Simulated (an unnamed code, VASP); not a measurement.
# Cross-check of LaS between VASP and the unnamed code, part 2 of 2

Aim: how closely do two programs agree when they are given the same cell, functional and k mesh? The cell is taken from a series of VASP runs on this material, whose earlier steps may have relaxed, scaled or displaced it; both programs get it as it stands.

VASP 6.6.1 and the unnamed code.

So far: Set-up; the unnamed code: zone-centre phonons, LDA.

## (3) VASP: zone-centre phonons, LDA

Level of this step: LDA; plane waves and PAW (La, S) (VASP).

The same cell, functional (in two slightly different forms), mesh and smearing now go to VASP, with its own data sets and cutoff.

Lines of VASP's logs that name or quote its potential files are left out.

INCAR reads:

```
SYSTEM = LaS
PREC = Accurate
ENCUT = 450
EDIFF = 1E-08
NELM = 100
ISMEAR = 1
SIGMA = 0.15
LREAL = .FALSE.
ALGO = Normal
GGA = CA
NBANDS = 14
LORBIT = 11
LWAVE = .FALSE.
LCHARG = .FALSE.
KPAR = 2
IBRION = 8
ISIF = 2
```

POSCAR reads:

```
LaS
1.0
    0.0000000000      2.8832253057      2.8832253057
    2.8832253057      0.0000000000      2.8832253057
    2.8832253057      2.8832253057      0.0000000000
La S
1 1
Direct
    0.0000000000      0.0000000000      0.0000000000
    0.5000000000      0.5000000000      0.5000000000
```

KPOINTS reads:

```
Automatic mesh
0
Gamma
10 10 10
0 0 0
```

Potentials, in the order of the species: La and S (LDA family, release 64).

Started as:

```
$ mpirun -np 2 vasp_std
```

Numbers of over 12 decimals in the logs are rounded to 6 here.

The program printed:

```text
[banner, memory and clock lines left out]
running    2 mpi-ranks, on    1 nodes
 distrk:  each k-point on    1 cores,    2 groups
 distr:  one band on    1 cores,    1 groups

 POSCAR found type information on POSCAR LaS
 POSCAR found :  2 types and       2 ions
 LDA part: xc-table for (Slater(with rela. corr.)+CA(PZ))
 , standard interpolation
 POSCAR, INCAR and KPOINTS ok, starting setup
 FFT: planning ... GRIDC
 FFT: planning ... GRID_SOFT
 FFT: planning ... GRID
 WAVECAR not read
 entering main loop
       N       E                     dE             d eps       ncg     rms          rms(c)
DAV:   1     0.132912649874E+03    0.13291E+03   -0.56437E+03  1324   0.142E+03
DAV:   2     0.164850554665E+01   -0.13126E+03   -0.12501E+03  1684   0.231E+02
DAV:   3    -0.140382280417E+02   -0.15687E+02   -0.14883E+02  2008   0.100E+02
DAV:   4    -0.149593715978E+02   -0.92114E+00   -0.86987E+00  2284   0.219E+01
DAV:   5    -0.150183896720E+02   -0.59018E-01   -0.58335E-01  2004   0.461E+00    0.533E+00
DAV:   6    -0.148379202016E+02    0.18047E+00   -0.50308E-01  2000   0.343E+00    0.363E+00
DAV:   7    -0.148135851785E+02    0.24335E-01   -0.10830E-01  2316   0.226E+00    0.157E+00
DAV:   8    -0.148106390089E+02    0.29462E-02   -0.18812E-02  2244   0.113E+00    0.289E-01
DAV:   9    -0.148100484225E+02    0.59059E-03   -0.39248E-03  2256   0.562E-01    0.923E-02
DAV:  10    -0.148100258497E+02    0.22573E-04   -0.37632E-04  2202   0.143E-01    0.344E-02
DAV:  11    -0.148100252243E+02    0.62544E-06   -0.25873E-05  2148   0.443E-02    0.178E-02
DAV:  12    -0.148100247819E+02    0.44234E-06   -0.44125E-06  2468   0.194E-02    0.448E-03
DAV:  13    -0.148100247603E+02    0.21621E-07   -0.52323E-07  2158   0.504E-03    0.225E-03
DAV:  14    -0.148100247643E+02   -0.40159E-08   -0.29873E-08  1884   0.137E-03
   1 F= -.14810025E+02 E0= -.14810565E+02  d E =0.161955E-02
 Linear response reoptimize wavefunctions to high precision
DAV:   1    -0.148100247641E+02    0.19509E-09   -0.58922E-09  2208   0.814E-04
DAV:   2    -0.148100247641E+02    0.26830E-10   -0.19736E-10  1384   0.129E-04
 Linear response DOF=           2
 Linear response progress:
  Degree of freedom:   1/  2
       N       E                     dE             d eps       ncg     rms          rms(c)
RMM:   1    -0.255848201536E+00   -0.25585E+00   -0.47393E-01  4855   0.245E+01
RMM:   2    -0.247584508190E+00    0.82637E-02   -0.86686E-02  4813   0.302E+00    0.105E-01
RMM:   3    -0.249554774108E+00   -0.19703E-02   -0.30536E-02  6232   0.123E+00    0.681E-02
RMM:   4    -0.250873716537E+00   -0.13189E-02   -0.92814E-03  7032   0.504E-01    0.646E-02
RMM:   5    -0.252106221414E+00   -0.12325E-02   -0.18304E-03  6425   0.280E-01    0.221E-02
RMM:   6    -0.252381446569E+00   -0.27523E-03   -0.92736E-04  7473   0.139E-01    0.161E-02
RMM:   7    -0.252455914338E+00   -0.74468E-04   -0.38472E-04  6921   0.927E-02    0.104E-02
RMM:   8    -0.252659886143E+00   -0.20397E-03   -0.10596E-04  6795   0.645E-02    0.484E-03
RMM:   9    -0.252780442220E+00   -0.12056E-03   -0.63583E-05  7376   0.395E-02    0.319E-03
RMM:  10    -0.252731618506E+00    0.48824E-04   -0.30466E-05  6884   0.261E-02    0.237E-03
RMM:  11    -0.252757585409E+00   -0.25967E-04   -0.15759E-05  7302   0.159E-02    0.522E-04
RMM:  12    -0.252758859834E+00   -0.12744E-05   -0.98551E-06  7065   0.117E-02    0.281E-04
RMM:  13    -0.252750790043E+00    0.80698E-05   -0.88359E-06  7028   0.896E-03    0.110E-03
RMM:  14    -0.252756536301E+00   -0.57463E-05   -0.66404E-06  7080   0.738E-03    0.716E-04
[...]
RMM:  22    -0.252769232423E+00   -0.85364E-07   -0.68477E-07  7259   0.457E-03    0.275E-05
RMM:  23    -0.252769041197E+00    0.19123E-06   -0.56511E-07  7088   0.454E-03    0.588E-05
RMM:  24    -0.252769053765E+00   -0.12568E-07   -0.50679E-07  7191   0.448E-03    0.689E-05
RMM:  25    -0.252769075250E+00   -0.21485E-07   -0.49848E-07  7118   0.446E-03    0.744E-05
RMM:  26    -0.252769016634E+00    0.58616E-07   -0.37214E-07  7196   0.444E-03    0.861E-05
RMM:  27    -0.252769031078E+00   -0.14444E-07   -0.34749E-07  7167   0.443E-03    0.898E-05
RMM:  28    -0.252769023229E+00    0.78492E-08   -0.31433E-07  7164   0.441E-03    0.950E-05
RMM:  29    -0.252769020740E+00    0.24887E-08   -0.26783E-07  7198   0.440E-03    0.983E-05
 first order change of Fermi-energy  -0.18335E-03
 force on displaced ion       1 direction 1 :  -7.281   0.000   0.000
 Linear response progress:
  Degree of freedom:   2/  2
       N       E                     dE             d eps       ncg     rms          rms(c)
RMM:   1    -0.117814275409E+00   -0.11781E+00   -0.88225E-02  7131   0.197E+00
RMM:   2    -0.106029707580E+00    0.11785E-01   -0.84574E-03  5018   0.875E-01    0.104E-01
RMM:   3    -0.106955887770E+00   -0.92618E-03   -0.21546E-03  6236   0.244E-01    0.420E-02
RMM:   4    -0.107612222242E+00   -0.65633E-03   -0.61075E-04  6123   0.137E-01    0.139E-02
RMM:   5    -0.107650051785E+00   -0.37830E-04   -0.17015E-04  7009   0.503E-02    0.143E-02
RMM:   6    -0.107653770460E+00   -0.37187E-05   -0.43736E-05  6783   0.291E-02    0.283E-03
RMM:   7    -0.107678049877E+00   -0.24279E-04   -0.13300E-05  6918   0.156E-02    0.105E-03
RMM:   8    -0.107685346277E+00   -0.72964E-05   -0.34244E-06  7012   0.938E-03    0.725E-04
RMM:   9    -0.107681074641E+00    0.42716E-05   -0.58882E-06  6925   0.607E-03    0.247E-04
RMM:  10    -0.107682373257E+00   -0.12986E-05   -0.63054E-06  7132   0.432E-03    0.149E-04
RMM:  11    -0.107682579823E+00   -0.20657E-06   -0.58807E-06  6903   0.342E-03    0.172E-04
RMM:  12    -0.107682923692E+00   -0.34387E-06   -0.46426E-06  6958   0.291E-03    0.482E-05
RMM:  13    -0.107682961401E+00   -0.37709E-07   -0.24619E-06  6921   0.259E-03    0.559E-05
RMM:  14    -0.107683089373E+00   -0.12797E-06   -0.18608E-06  6838   0.242E-03    0.107E-05
[...]
RMM:  18    -0.107683097085E+00    0.44294E-08   -0.63488E-07  6806   0.216E-03    0.509E-06
RMM:  19    -0.107683092701E+00    0.43838E-08   -0.44882E-07  6963   0.213E-03    0.951E-06
RMM:  20    -0.107683094585E+00   -0.18842E-08   -0.39468E-07  6898   0.212E-03    0.958E-06
RMM:  21    -0.107683103500E+00   -0.89144E-08   -0.31028E-07  7040   0.211E-03    0.640E-06
RMM:  22    -0.107683104307E+00   -0.80757E-09   -0.24493E-07  7093   0.210E-03    0.559E-06
RMM:  23    -0.107683106052E+00   -0.17445E-08   -0.19676E-07  6965   0.209E-03    0.567E-06
RMM:  24    -0.107683102959E+00    0.30923E-08   -0.20033E-07  6974   0.208E-03    0.887E-06
RMM:  25    -0.107683108078E+00   -0.51186E-08   -0.44646E-08  6957   0.208E-03    0.443E-06
 first order change of Fermi-energy  -0.83572E-05
 force on displaced ion       2 direction 1 :  -7.289   0.000   0.000
 Linear response finished
```

OUTCAR, selected parts (step 3):

```text
ion  position               nearest neighbor table
   1  0.000  0.000  0.000-   2 2.88   2 2.88   2 2.88   2 2.88   2 2.88   2 2.88
   2  0.500  0.500  0.500-   1 2.88   1 2.88   1 2.88   1 2.88   1 2.88   1 2.88

  LATTYP: Found a face centered cubic cell.
 ALAT       =     5.7664506114

 Subroutine GETGRP returns: Found 48 space group operations
 (whereof 48 operations were pure point group operations)

The static configuration has the point symmetry O_h .

 Found     47 irreducible k-points:

   k-points           NKPTS =     47   k-points in BZ     NKDIM =     47   number of bands    NBANDS=     14

   dimension x,y,z NGX =    28 NGY =   28 NGZ =   28
   dimension x,y,z NGXF=    56 NGYF=   56 NGZF=   56

   ENCUT  =  450.0 eV  33.07 Ry    5.75 a.u.   7.05  7.05  7.05*2*pi/ulx,y,z

   NELECT =      17.0000    total number of electrons

 k-points in reciprocal lattice and weights: Automatic mesh
   0.00000000  0.00000000  0.00000000       0.001
   0.10000000  0.00000000  0.00000000       0.008
   0.20000000  0.00000000  0.00000000       0.008
   0.30000000  0.00000000  0.00000000       0.008
   0.40000000  0.00000000  0.00000000       0.008
   0.50000000  0.00000000  0.00000000       0.004
   0.10000000  0.10000000  0.00000000       0.006
   0.20000000  0.10000000  0.00000000       0.024
   0.30000000  0.10000000  0.00000000       0.024
[...]
-0.30000000  0.40000000  0.20000000       0.024
  -0.30000000  0.50000000  0.20000000       0.012

 average (electrostatic) potential at core
       1 -94.9496       2 -83.6548

  Total        0.0001885      0.0001885      0.0001885      0.0000000      0.0000000     -0.0000000
  in kB        0.0063007      0.0063007      0.0063007      0.0000000      0.0000000     -0.0000000
  external PRESSURE =       0.0063007 kB  Pullay stress =       0.0000000 kB

  energy-cutoff  :      450.00
  volume of cell :       47.94
      direct lattice vectors                 reciprocal lattice vectors
     0.000000000  2.883225306  2.883225306    -0.173416902  0.173416902  0.173416902
     2.883225306  0.000000000  2.883225306     0.173416902 -0.173416902  0.173416902
     2.883225306  2.883225306  0.000000000     0.173416902  0.173416902 -0.173416902

 POSITION                                       TOTAL-FORCE (eV/Angst)
 -----------------------------------------------------------------------------------
      0.00000      0.00000      0.00000         0.000000     -0.000000     -0.000000
      2.88323      2.88323      2.88323        -0.000000      0.000000      0.000000
 -----------------------------------------------------------------------------------
    total drift:                                0.000000      0.000000      0.000000

 Eigenvectors and eigenvalues of the dynamical matrix
 ----------------------------------------------------

   1 f  =    8.268299 THz    51.951254 2PiTHz  275.800762 cm-1    34.194921 meV
             X         Y         Z           dx          dy          dz
      0.000000  0.000000  0.000000     0.000000    0.432892    0.000000
      2.883225  2.883225  2.883225     0.000000   -0.901446    0.000000

   2 f  =    8.268299 THz    51.951254 2PiTHz  275.800762 cm-1    34.194921 meV
             X         Y         Z           dx          dy          dz
      0.000000  0.000000  0.000000    -0.432892    0.000000    0.000000
      2.883225  2.883225  2.883225     0.901446    0.000000    0.000000

   3 f  =    8.268299 THz    51.951254 2PiTHz  275.800762 cm-1    34.194921 meV
             X         Y         Z           dx          dy          dz
      0.000000  0.000000  0.000000     0.000000    0.000000   -0.432892
      2.883225  2.883225  2.883225     0.000000    0.000000    0.901446

   4 f/i=    0.001723 THz     0.010826 2PiTHz    0.057473 cm-1     0.007126 meV
             X         Y         Z           dx          dy          dz
      0.000000  0.000000  0.000000     0.000000   -0.901446    0.000000
      2.883225  2.883225  2.883225     0.000000   -0.432892    0.000000

   5 f/i=    0.001723 THz     0.010826 2PiTHz    0.057473 cm-1     0.007126 meV
             X         Y         Z           dx          dy          dz
      0.000000  0.000000  0.000000     0.901446    0.000000    0.000000
      2.883225  2.883225  2.883225     0.432892    0.000000    0.000000

   6 f/i=    0.001723 THz     0.010826 2PiTHz    0.057473 cm-1     0.007126 meV
             X         Y         Z           dx          dy          dz
      0.000000  0.000000  0.000000     0.000000    0.000000    0.901446
      2.883225  2.883225  2.883225     0.000000    0.000000    0.432892

 ELASTIC MODULI CONTR FROM IONIC RELAXATION (kBar)
 Direction    XX          YY          ZZ          XY          YZ          ZX
 --------------------------------------------------------------------------------
 XX           0.0000      0.0000      0.0000      0.0000      0.0000      0.0000
 YY           0.0000      0.0000      0.0000      0.0000      0.0000      0.0000
 ZZ           0.0000      0.0000      0.0000      0.0000      0.0000      0.0000
 XY           0.0000      0.0000      0.0000      0.0000      0.0000      0.0000
 YZ           0.0000      0.0000      0.0000      0.0000      0.0000      0.0000
 ZX           0.0000      0.0000      0.0000      0.0000      0.0000      0.0000
 --------------------------------------------------------------------------------
```

Energies printed during the response cycles are not total energies of the cell.

## (4) Comparison

Known differences besides the potentials themselves: the two LDA forms differ slightly; the cutoff is 420 eV in the unnamed code and 450 eV in VASP; VASP's log shows a relativistic correction to its local exchange, the unnamed code's none. Total energies have different zeros and are not compared.

The two programs side by side:

| quantity | unnamed code | VASP | difference |
| --- | --- | --- | --- |
| optical mode 1 to 3 (cm⁻¹) | 275.7 | 275.8 | -0.04 % |

Modes are paired by rising frequency and degeneracy, not by their patterns, so a pair may still set unlike modes beside each other.

## (5) What came out

```yaml
r_m_s_difference_of_the_optical_zone_centre_modes_each_program_s_sorted_by_frequency_zone_centre_phonons_lda: 0.11 cm⁻¹
```

In words: The r.m.s. difference of the optical zone-centre modes, each program's sorted by frequency is 0.11 cm⁻¹ (zone-centre phonons, LDA). How closely two codes agree says nothing of how well the functional describes the real material.

[Lines on the potential files, build, host, timing and source positions are cut from VASP's logs without a mark.]

[Logs are printed without paths, hosts, clocks, repeated set-up lines and the standing remarks that a program may print on its own settings, such as how far it seeks lower states.]

[Hosts, paths, dates, database ids (printed as entryN), source tags and the programs' standing remarks are cut or masked in the printed files.]
